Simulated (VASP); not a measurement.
# AlNi3: electronic free energy of the static lattice less the lowest against volume, fitted and tested on a withheld row

System: AlNi3, 1 Al and 3 Ni in the cell, space group Pm-3m. From the study “AlNi3 with r2SCAN + rVV10: from relaxation to properties”.

Method: r2SCAN with rVV10, spin-polarised from a ferromagnetic start; plane waves and PAW (Al, Ni) (VASP 6.6.1). Settings shared by all rows: PAW datasets (Al, Ni), PAW release PBE 64, 6×6×6 k-mesh, ENCUT 400 eV, ISMEAR 1, SIGMA 0.2 eV, starting moments -0.02 0.323 0.323 0.323 μB. The run is spin-polarised, with a total moment of 0.83 μB a cell. The k-sampling is coarse for a metal, so the Fermi level, moments, pressures and the shape of the cell carry errors. Only a few collinear orders were tried, on the cell as listed. No search among competing phases was made, and a listed structure need not be the one stable at ambient conditions. All values are for a static lattice at zero temperature.

Each row is one run; the cell is scaled evenly and the fractional positions agree within 0.0002.

Computed values, one withheld:

| volume (Å³/atom) | electronic free energy of the static lattice less the lowest (meV/atom) |
| --- | --- |
| 10.209 | 31.18 |
| 10.426 | 14.13 |
| 10.643 | 3.89 |
| 10.86 | 0.00 |
| 11.077 | ? |
| 11.295 | 8.68 |
| 11.512 | 20.21 |

**Question.** Fit the rows given and predict the electronic free energy of the static lattice less the lowest at volume = 11.077 Å³/atom.

**Law.** Energy against volume follows the Birch–Murnaghan form, which is a polynomial in the Eulerian strain: third order, a cubic in t = (V/10.86)^(−2/3) − 1. In symbols, E = c0 + c1 t + c2 t² + c3 t³, with electronic free energy of the static lattice less the lowest in meV/atom.

**Fit.** Least squares on 6 rows gives c0 = -5.8846e-4, c1 = 74.5674, c2 = 15858.2 and c3 = -216.941.

| volume (Å³/atom) | t | computed | fit | computed − fit |
| --- | --- | --- | --- | --- |
| 10.209 | 0.042072 | 31.18 | 31.190 | -0.010 |
| 10.426 | 0.027562 | 14.13 | 14.097 | 0.033 |
| 10.643 | 0.013547 | 3.89 | 3.919 | -0.029 |
| 10.86 | 0 | 0.00 | -0.001 | 0.001 |
| 11.295 | -0.025843 | 8.68 | 8.667 | 0.013 |
| 11.512 | -0.038123 | 20.21 | 20.217 | -0.007 |

The slope vanishes at t = -0.002351, so the minimum lies at V = 10.86 × (1 + t)^(−3/2) = 10.9 Å³/atom. There B = V d²E/dV² = (4/9)(1 + t)² (d²E/dt²) / V = 206 GPa.

**Prediction.** At volume = 11.077 Å³/atom, t = -0.013103, so the law predicts 1.746 meV/atom. The computed value is 1.83 meV/atom, 0.084 above the prediction. The row lies between fitted rows, so this is an interpolation. The miss is 4.3 times the rms residual of the fit, 0.019.

Wall times in the study that this comes from, which may hold more runs than are used here (VASP, SCF, r2SCAN+rVV10, spin-polarised, AlNi3, 4 atoms, k-mesh 6×6×6, cutoff 400 eV): 7 runs, 40 to 50 s each, on 8 MPI ranks of Intel Xeon Platinum 8259CL at 2.50GHz (Skylake/Cascade Lake), shared host.

[Hosts, paths, dates, database ids (printed as entryN), source tags and the programs' standing remarks are cut or masked in the printed files.]

[A measured line is paired with the nearest computed mode of its activity, which favours agreement.]

[In band tables of VASP the shares of atoms and orbitals are scaled to a sum of 1 inside the atoms' spheres.]
